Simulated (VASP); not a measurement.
# TaSnO3 (P4/mmm) in VASP: notebook

The runs below take TaSnO3 through single point, with PBEsol.

All numbers are computed with VASP 6.6.1; they aren't measurements. Logs are shortened: lines on timing, memory, paths and dates and some standing lists are left out, and cuts for length are marked.

## (1) The cell of the first run

It takes space group P4/mmm (No. 123, tetragonal). Conventional cell: a = 3.880 Å, b = 3.880 Å, c = 3.802 Å, α = 90.00°, β = 90.00°, γ = 90.00°. Ta (site symmetry 4/mmm) has 6 O at 1.90 to 1.94 Å within 2.5 Å. Sn (site symmetry 4/mmm) has 12 O at 2.72 to 2.74 Å and 8 Ta at 3.34 Å within 3.6 Å. O (site symmetry 4/mmm) has 2 Ta at 1.90 Å within 2.5 Å. O (site symmetry mmm) has 2 Ta at 1.94 Å within 2.6 Å.

## (2) Single point, PBEsol (strain -0.0200 x Voigt [1, 0, 0, 0, 0, 0])

Input file INCAR:

```
SYSTEM = TaSnO3
PREC     = Accurate       ! precision mode
ENCUT    = 520            ! plane-wave cutoff, eV
EDIFF    = 1E-6           ! SCF threshold, eV
ISMEAR   = 0              ! smearing method
SIGMA    = 0.15           ! smearing width, eV
LREAL    = .False.        ! projectors in reciprocal space
LASPH    = .True.         ! aspherical terms in the spheres
NELM     = 80             ! most SCF steps
ALGO     = Normal         ! electronic algorithm
ISIF     = 2              ! what is computed and relaxed
LWAVE    = .False.        ! write WAVECAR
LCHARG   = .False.        ! write CHGCAR
GGA      = PS             ! functional
NBANDS   = 30             ! bands
```

Input file KPOINTS:

```
regular mesh
0
Gamma
  12 12 12
  0 0 0
```

Input file POSCAR:

```
TaSnO3
1.0
    3.8024000000      0.0000000000      0.0000000000
    0.0000000000      3.8800000000      0.0000000000
    0.0000000000      0.0000000000      3.8800000000
Ta Sn O
1 1 3
Direct
    0.5000000000      0.5000000000      0.5000000000
    0.0000000000      0.0000000000      0.0000000000
    0.0000000000      0.5000000000      0.5000000000
    0.5000000000      0.0000000000      0.5000000000
    0.5000000000      0.5000000000      0.0000000000
```

Potentials or basis: VASP PAW PBE potentials, release 64 (Ta_pv, Sn_d, O).

The run is started by

```
$ cat potpaw_PBE.64/Ta_pv/POTCAR potpaw_PBE.64/Sn_d/POTCAR potpaw_PBE.64/O/POTCAR > POTCAR
$ mpirun -np 1 vasp_std > vasp.out
```

OUTCAR:

```text
SYSTEM = TaSnO3
   PREC = Accurate
   ENCUT = 520
   EDIFF = 1E-6
   ISMEAR = 0
   LREAL = .False.
   LASPH = .True.
   NELM = 80
   ISIF = 2
   GGA = PS

 ion  position               nearest neighbor table
   1  0.500  0.500  0.500-   3 1.90   3 1.90   5 1.94   5 1.94   4 1.94   4 1.94   2 3.34   2 3.34
                             2 3.34   2 3.34   2 3.34   2 3.34   2 3.34   2 3.34
   2  0.000  0.000  0.000-   4 2.72   5 2.72   4 2.72   5 2.72   4 2.72   5 2.72   4 2.72   5 2.72
                             3 2.74   3 2.74   3 2.74   3 2.74   1 3.34   1 3.34   1 3.34   1 3.34
   3  0.000  0.500  0.500-   1 1.90   1 1.90   2 2.74   2 2.74   2 2.74   2 2.74
   4  0.500  0.000  0.500-   1 1.94   1 1.94   2 2.72   2 2.72   2 2.72   2 2.72
   5  0.500  0.500  0.000-   1 1.94   1 1.94   2 2.72   2 2.72   2 2.72   2 2.72

  LATTYP: Found a simple tetragonal cell.
 ALAT       =     3.8800000000
 C/A-ratio  =     0.9800000000

  Lattice vectors:

 A1 = (   0.0000000000,   3.8800000000,   0.0000000000)
 A2 = (   0.0000000000,   0.0000000000,   3.8800000000)
 A3 = (   3.8024000000,   0.0000000000,   0.0000000000)

Analysis of symmetry for initial positions (statically):
=====================================================================
 Subroutine PRICEL returns:
 Original cell was already a primitive cell.

 Routine SETGRP: Setting up the symmetry group for a
 simple tetragonal supercell.

 Subroutine GETGRP returns: Found 16 space group operations
 (whereof 16 operations were pure point group operations)
 out of a pool of 16 trial point group operations.

The static configuration has the point symmetry D_4h.

Analysis of symmetry for dynamics (positions and initial velocities):
=====================================================================
 Subroutine PRICEL returns:
 Original cell was already a primitive cell.

 Routine SETGRP: Setting up the symmetry group for a
 simple tetragonal supercell.

 Subroutine GETGRP returns: Found 16 space group operations
 (whereof 16 operations were pure point group operations)
 out of a pool of 16 trial point group operations.

The dynamic configuration has the point symmetry D_4h.

 Subroutine INISYM returns: Found 16 space group operations
 (whereof 16 operations are pure point group operations),
 and found     1 'primitive' translations

----------------------------------------------------------------------------------------

                                     Primitive cell

  volume of cell :      57.2429

  direct lattice vectors                    reciprocal lattice vectors
     3.802400000  0.000000000  0.000000000     0.262991795  0.000000000  0.000000000
     0.000000000  3.880000000  0.000000000     0.000000000  0.257731959  0.000000000
     0.000000000  0.000000000  3.880000000     0.000000000  0.000000000  0.257731959

  length of vectors
     3.802400000  3.880000000  3.880000000     0.262991795  0.257731959  0.257731959

  position of ions in fractional coordinates (direct lattice)
     0.500000000  0.500000000  0.500000000
     0.000000000  0.000000000  0.000000000
     0.000000000  0.500000000  0.500000000
     0.500000000  0.000000000  0.500000000
     0.500000000  0.500000000  0.000000000

  ion indices of the primitive-cell ions
   primitive index   ion index
                 1           1
                 2           2
                 3           3
                 4           4
                 5           5

----------------------------------------------------------------------------------------

 KPOINTS: regular mesh

Automatic generation of k-mesh.
 Grid dimensions read from file:
 generate k-points for:   12   12   12

 Generating k-lattice:

  Cartesian coordinates                     Fractional coordinates (reciprocal lattice)
     0.021915983  0.000000000  0.000000000     0.083333333  0.000000000  0.000000000
     0.000000000  0.021477663  0.000000000     0.000000000  0.083333333  0.000000000
     0.000000000  0.000000000  0.021477663     0.000000000  0.000000000  0.083333333

  Length of vectors
     0.021915983  0.021477663  0.021477663

  Shift w.r.t. Gamma in fractional coordinates (k-lattice)
     0.000000000  0.000000000  0.000000000

 Subroutine IBZKPT returns following result:
 ===========================================

 Found    196 irreducible k-points:

 Following reciprocal coordinates:
            Coordinates               Weight
  0.000000  0.000000  0.000000      1.000000
  0.083333  0.000000  0.000000      2.000000
  0.166667  0.000000  0.000000      2.000000
  0.250000  0.000000  0.000000      2.000000
  0.333333  0.000000  0.000000      2.000000
  0.416667  0.000000  0.000000      2.000000
[... 16 lines left out ...]
  0.083333  0.250000  0.000000      8.000000
  0.166667  0.250000  0.000000      8.000000
 [... further k-points ...]
   k-points           NKPTS =    196   k-points in BZ     NKDIM =    196   number of bands    NBANDS=     30
[... 38 lines left out ...]
  volume/ion in A,a.u.               =      11.45        77.26
  Fermi-wavevector in a.u.,A,eV,Ry     =   1.488186  2.812264 30.132792  2.214698
  Thomas-Fermi vector in A             =   2.601253
   LORBIT       =      0    0 simple, 1 ext, 2 COOP (PROOUT), +10 PAW based schemes
   GGA     = PS    functional components
   LHFCALC =     F    Hartree Fock is set to
   AEXX    =    0.0000 exact exchange contribution
   IVDW    =     0    specifies the selected vdW correction
   LEPSILON=     F    determine dielectric tensor
   LRPA    =     F    only Hartree local field effects (RPA)
 non-spin polarized calculation
 Gauss-broadening in eV      SIGMA  =   0.15
  energy-cutoff  :      520.00
  volume of cell :       57.24
 maximum number of plane-waves:      1564
   NGX = 15   NGY = 15   NGZ = 15

 number of electron      43.0000009 magnetization

 Free energy of the ion-electron system (eV)
  ---------------------------------------------------
  ext. energy  EPLUGINS =         0.00000000
  ---------------------------------------------------
  free energy    TOTEN  =       -41.62401794 eV

  energy without entropy =      -41.59705632  energy(sigma->0) =      -41.61053713

 E-fermi :   9.6098     XC(G=0): -12.4009

 val. band max:        9.6057326221   @ k =   0.1667   0.2500   0.0000
 cond. band min:       9.6100658012   @ k =   0.3333   0.3333   0.2500
 fundamental gap:      0.0043331791
 Fermi energy:         9.6097646209

 k-point     1 :       0.0000    0.0000    0.0000
  band No.  band energies     occupation
      1     -26.7933      2.00000
      2     -26.7220      2.00000
      3     -26.7220      2.00000
      4     -13.5200      2.00000
      5     -13.5116      2.00000
      6     -13.4233      2.00000
[... 22 lines left out ...]
     29      14.6577      0.00000
     30      15.2791      0.00000

 k-point     2 :       0.0833    0.0000    0.0000
  band No.  band energies     occupation
      1     -26.8078      2.00000
      2     -26.7215      2.00000
      3     -26.7215      2.00000
      4     -13.5160      2.00000
      5     -13.5051      2.00000
      6     -13.4232      2.00000
[... 22 lines left out ...]
     29      15.0346      0.00000
     30      15.5030      0.00000

 k-point     3 :       0.1667    0.0000    0.0000
  band No.  band energies     occupation
      1     -26.8469      2.00000
      2     -26.7199      2.00000
      3     -26.7199      2.00000
      4     -13.5048      2.00000
      5     -13.4880      2.00000
      6     -13.4227      2.00000
[... 22 lines left out ...]
     29      15.7584      0.00000
     30      15.8360      0.00000

 k-point     4 :       0.2500    0.0000    0.0000
  band No.  band energies     occupation
      1     -26.8995      2.00000
      2     -26.7178      2.00000
      3     -26.7178      2.00000
      4     -13.4894      2.00000
      5     -13.4660      2.00000
      6     -13.4227      2.00000
[... 616 lines left out ...]
     29      16.1868      0.00000
     30      16.4119      0.00000

 k-point    23 :       0.0833    0.2500    0.0000
  band No.  band energies     occupation
      1     -26.8062      2.00000
      2     -26.8044      2.00000
      3     -26.7183      2.00000
      4     -13.4836      2.00000
      5     -13.4722      2.00000
      6     -13.4310      2.00000
[... 22 lines left out ...]
     29      16.4502      0.00000
     30      16.5984      0.00000

 k-point    24 :       0.1667    0.2500    0.0000
  band No.  band energies     occupation
      1     -26.8435      2.00000
      2     -26.8042      2.00000
      3     -26.7167      2.00000
      4     -13.4801      2.00000
      5     -13.4591      2.00000
      6     -13.4418      2.00000
[... 22 lines left out ...]
     29      16.9408      0.00000
     30      17.1715      0.00000

 [... further k-points ...]

------------------------ aborting loop because EDIFF is reached ----------------------------------------

  FORCE on cell =-STRESS in cart. coord.  units (eV):
  Direction    XX          YY          ZZ          XY          YZ          ZX
  --------------------------------------------------------------------------------------
  -------------------------------------------------------------------------------------
  Total       15.5715341     12.0447422     12.0447422     -0.0000000      0.0000000      0.0000000
  in kB      435.8336215    337.1218023    337.1218023     -0.0000000      0.0000000      0.0000000
  external PRESSURE =     370.0257421 kB  Pullay stress =       0.0000000 kB

 VOLUME and BASIS-vectors are now :
 -----------------------------------------------------------------------------
  energy-cutoff  :      520.00
  volume of cell :       57.24
      direct lattice vectors                 reciprocal lattice vectors
     3.802400000  0.000000000  0.000000000     0.262991795  0.000000000  0.000000000
     0.000000000  3.880000000  0.000000000     0.000000000  0.257731959  0.000000000
     0.000000000  0.000000000  3.880000000     0.000000000  0.000000000  0.257731959

 POSITION                                       TOTAL-FORCE (eV/Angst)
 -----------------------------------------------------------------------------------
      1.90120      1.94000      1.94000         0.000000      0.000000      0.000000
      0.00000      0.00000      0.00000         0.000000      0.000000      0.000000
      0.00000      1.94000      1.94000         0.000000      0.000000      0.000000
      1.90120      0.00000      1.94000         0.000000      0.000000      0.000000
      1.90120      1.94000      0.00000         0.000000      0.000000      0.000000
 -----------------------------------------------------------------------------------
    total drift:                               -0.000000      0.000000      0.000000

  FREE ENERGIE OF THE ION-ELECTRON SYSTEM (eV)
  ---------------------------------------------------
  free  energy   TOTEN  =       -41.6240179377 eV

  energy  without entropy=      -41.5970563235  energy(sigma->0) =      -41.61053713
```

Wall time 7.5 min (1 thread of Intel Xeon 8259CL, shared host); peak memory 0.41 GiB.

Results:

```yaml
Free_energy: -41.6240 eV
Pressure: 37.0 GPa
Band_gap_on_the_k_mesh: zero (an odd number of electrons rules out a gap without spin polarisation)
```

Caveat: the cell differs from its parent crystal (strain -0.0200 x Voigt [1, 0, 0, 0, 0, 0]); the stress differs along the axes, from 34 to 44 GPa; the PAW data sets were made with another functional, which shifts forces and pressure a little; spin-orbit coupling is left out, which moves the levels of the heavy elements; an odd number of electrons without spin polarisation forces a metal; a magnetic or distorted state may lie lower.

## (3) Single point, PBEsol (strain -0.0150 x Voigt [1, 0, 0, 0, 0, 0])

Input file INCAR:

```
SYSTEM = TaSnO3
PREC = Accurate
ENCUT = 520
EDIFF = 1E-6
ISMEAR = 0
SIGMA = 0.15
LREAL = .False.
LASPH = .True.
NELM = 80
ALGO = Normal
ISIF = 2
LWAVE = .False.
LCHARG = .True.
GGA = PS
LELF = .True.
LVHAR = .True.
NBANDS = 30
```

Input file KPOINTS:

```
Automatic mesh
0
Gamma
  12 12 12
  0 0 0
```

POSCAR, as its differences from that of step 2:

```diff
@@ -2,3 +2,3 @@
 1.0
-    3.8024000000      0.0000000000      0.0000000000
+    3.8218000000      0.0000000000      0.0000000000
     0.0000000000      3.8800000000      0.0000000000
```

Potentials or basis: VASP PAW PBE potentials, release 64 (Ta_pv, Sn_d, O).

The run is started by

```
$ cat potpaw_PBE.64/Ta_pv/POTCAR potpaw_PBE.64/Sn_d/POTCAR potpaw_PBE.64/O/POTCAR > POTCAR
$ mpirun -np 1 vasp_std > vasp.out
```

Wall time 6.3 min (1 thread of Intel Xeon 8259CL, shared host); peak memory 0.42 GiB.

Results (log left out):

| Quantity | Value |
| --- | --- |
| Free energy | -41.7006 eV |
| Pressure | 35.1 GPa |
| Band gap on the k mesh | zero (an odd number of electrons rules out a gap without spin polarisation) |

Stress tensor (GPa, compression positive):
```
39.89  0.00  0.00
 0.00 32.71  0.00
 0.00  0.00 32.71
```

Levels at points of the mesh, in eV from the Fermi level:
```
           k point  band 19  band 20  band 21  band 22  band 23  band 24
(0.00, 0.00, 0.00)    -4.62    -4.62    -4.55    -0.95    -0.92    -0.92
(0.50, 0.00, 0.00)    -4.69    -4.69    -2.59    -0.91    -0.84     1.90
(0.00, 0.50, 0.00)    -4.69    -4.63    -2.70    -0.83    -0.83     1.76
(0.50, 0.50, 0.00)    -5.23    -4.19    -3.94     1.10     1.54     1.62
(0.00, 0.50, 0.50)    -5.12    -4.15    -3.85     1.28     1.48     1.48
(0.50, 0.50, 0.50)    -4.16    -4.14    -4.14     2.75     2.79     2.79
```

Caveat: the cell differs from its parent crystal (strain -0.0150 x Voigt [1, 0, 0, 0, 0, 0]); the stress differs along the axes, from 33 to 40 GPa; the PAW data sets were made with another functional, which shifts forces and pressure a little; spin-orbit coupling is left out, which moves the levels of the heavy elements; an odd number of electrons without spin polarisation forces a metal; a magnetic or distorted state may lie lower.

## (4) Single point, PBEsol (strain -0.0100 x Voigt [1, 0, 0, 0, 0, 0])

Input file INCAR:

```
ALGO = Normal ; EDIFF = 1E-6
ENCUT = 520 ; GGA = PS
ISIF = 2 ; ISMEAR = 0
LASPH = T ; LCHARG = F
LREAL = F ; LWAVE = F
NBANDS = 30 ; NELM = 80
PREC = Accurate ; SIGMA = 0.15
```

Input file KPOINTS:

```
k-points
0
Gamma
  12 12 12
```

POSCAR, as its differences from that of step 3:

```diff
@@ -2,3 +2,3 @@
 1.0
-    3.8218000000      0.0000000000      0.0000000000
+    3.8412000000      0.0000000000      0.0000000000
     0.0000000000      3.8800000000      0.0000000000
```

The run is started by

```
$ cat potpaw_PBE.64/Ta_pv/POTCAR potpaw_PBE.64/Sn_d/POTCAR potpaw_PBE.64/O/POTCAR > POTCAR
$ mpirun -np 1 vasp_std > vasp.out
```

Run time: 7.2 min. Hardware: 1 thread of Intel Xeon 8259CL, shared host; peak memory 0.42 GiB.

It converged, with:

```yaml
Free_energy: -41.7706 eV
Pressure: 33.3 GPa
Band_gap_on_the_k_mesh: zero (an odd number of electrons rules out a gap without spin polarisation)
```

Stress tensor (GPa, compression positive):
```
36.37  0.00  0.00
 0.00 31.73  0.00
 0.00  0.00 31.73
```

Levels at points of the mesh, in eV from the Fermi level:
```tsv
k point	band 19	band 20	band 21	band 22	band 23	band 24
(0.00, 0.00, 0.00)	-4.60	-4.60	-4.56	-0.93	-0.91	-0.91
(0.50, 0.00, 0.00)	-4.67	-4.67	-2.62	-0.89	-0.83	1.87
(0.00, 0.50, 0.00)	-4.68	-4.63	-2.69	-0.84	-0.82	1.77
(0.50, 0.50, 0.00)	-5.22	-4.14	-3.96	1.12	1.53	1.59
(0.00, 0.50, 0.50)	-5.15	-4.12	-3.89	1.24	1.49	1.49
(0.50, 0.50, 0.50)	-4.14	-4.12	-4.12	2.74	2.76	2.76
```

Caveat: the cell differs from its parent crystal (strain -0.0100 x Voigt [1, 0, 0, 0, 0, 0]); the cell stands under pressure; the PAW data sets were made with another functional, which shifts forces and pressure a little; spin-orbit coupling is left out, which moves the levels of the heavy elements; an odd number of electrons without spin polarisation forces a metal; a magnetic or distorted state may lie lower.

## (5) Single point, PBEsol (strain -0.0050 x Voigt [1, 0, 0, 0, 0, 0])

Input file INCAR:

```
SYSTEM = TaSnO3
ALGO = Normal ; EDIFF = 1E-7
ENCUT = 520 ; GGA = PS
ISIF = 2 ; ISMEAR = 0
LASPH = .True. ; LCHARG = .False.
LREAL = .False. ; LWAVE = .False.
NBANDS = 30 ; NELM = 100
PREC = Accurate ; SIGMA = 0.15
```

Input file KPOINTS:

```
k-points
0
Gamma
  12 12 12
  0 0 0
```

POSCAR, as its differences from that of step 4:

```diff
@@ -2,3 +2,3 @@
 1.0
-    3.8412000000      0.0000000000      0.0000000000
+    3.8606000000      0.0000000000      0.0000000000
     0.0000000000      3.8800000000      0.0000000000
```

The run is started by

```
$ cat potpaw_PBE.64/Ta_pv/POTCAR potpaw_PBE.64/Sn_d/POTCAR potpaw_PBE.64/O/POTCAR > POTCAR
$ mpirun -np 1 vasp_std > vasp.out
```

Run time: 7.2 min. Hardware: 1 thread of Intel Xeon 8259CL, shared host; peak memory 0.42 GiB.

It converged, with:

| Property | Result |
| --- | --- |
| Free energy | -41.8343 eV |
| Pressure | 31.5 GPa |
| Band gap on the k mesh | zero (an odd number of electrons rules out a gap without spin polarisation) |

Stress tensor (GPa, compression positive):
```
33.02  0.00  0.00
 0.00 30.78  0.00
 0.00  0.00 30.78
```

Levels at points of the mesh, in eV from the Fermi level:
| k point | band 19 | band 20 | band 21 | band 22 | band 23 | band 24 |
| --- | --- | --- | --- | --- | --- | --- |
| (0.00, 0.00, 0.00) | -4.59 | -4.59 | -4.57 | -0.92 | -0.91 | -0.91 |
| (0.50, 0.00, 0.00) | -4.66 | -4.66 | -2.65 | -0.87 | -0.82 | 1.83 |
| (0.00, 0.50, 0.00) | -4.66 | -4.64 | -2.69 | -0.84 | -0.82 | 1.78 |
| (0.50, 0.50, 0.00) | -5.20 | -4.10 | -3.97 | 1.14 | 1.53 | 1.55 |
| (0.00, 0.50, 0.50) | -5.17 | -4.10 | -3.93 | 1.20 | 1.51 | 1.51 |
| (0.50, 0.50, 0.50) | -4.11 | -4.10 | -4.10 | 2.73 | 2.74 | 2.74 |

Caveat: the cell differs from its parent crystal (strain -0.0050 x Voigt [1, 0, 0, 0, 0, 0]); the cell stands under pressure; the PAW data sets were made with another functional, which shifts forces and pressure a little; spin-orbit coupling is left out, which moves the levels of the heavy elements; an odd number of electrons without spin polarisation forces a metal; a magnetic or distorted state may lie lower.

## (6) Overview

```csv
cell,gap on the mesh (eV),pressure (GPa)
"a = 3.802, b = 3.880, c = 3.880 Å, 5 atoms",none,37.0
"a = 3.822, b = 3.880, c = 3.880 Å, 5 atoms",none,35.1
"a = 3.841, b = 3.880, c = 3.880 Å, 5 atoms",none,33.3
"a = 3.861, b = 3.880, c = 3.880 Å, 5 atoms",none,31.5
```

Alike in all rows: task single point; level PBEsol; potentials or basis VASP PAW PBE potentials, release 64 (Ta_pv, Sn_d, O); no spin polarisation; k mesh 12 × 12 × 12; cutoff (eV) 520; smearing gaussian 0.15 eV.

Caveats: the PAW data sets were made with another functional, which shifts forces and pressure a little; spin-orbit coupling is left out, which moves the levels of the heavy elements; an odd number of electrons without spin polarisation forces a metal; a magnetic or distorted state may lie lower; the cell stands under pressure (at least some runs); the stress differs along the axes, from 34 to 44 GPa (at least some runs); the stress differs along the axes, from 33 to 40 GPa (at least some runs).

Total energies depend on the potentials used, so only differences within one code and one set of settings carry meaning.
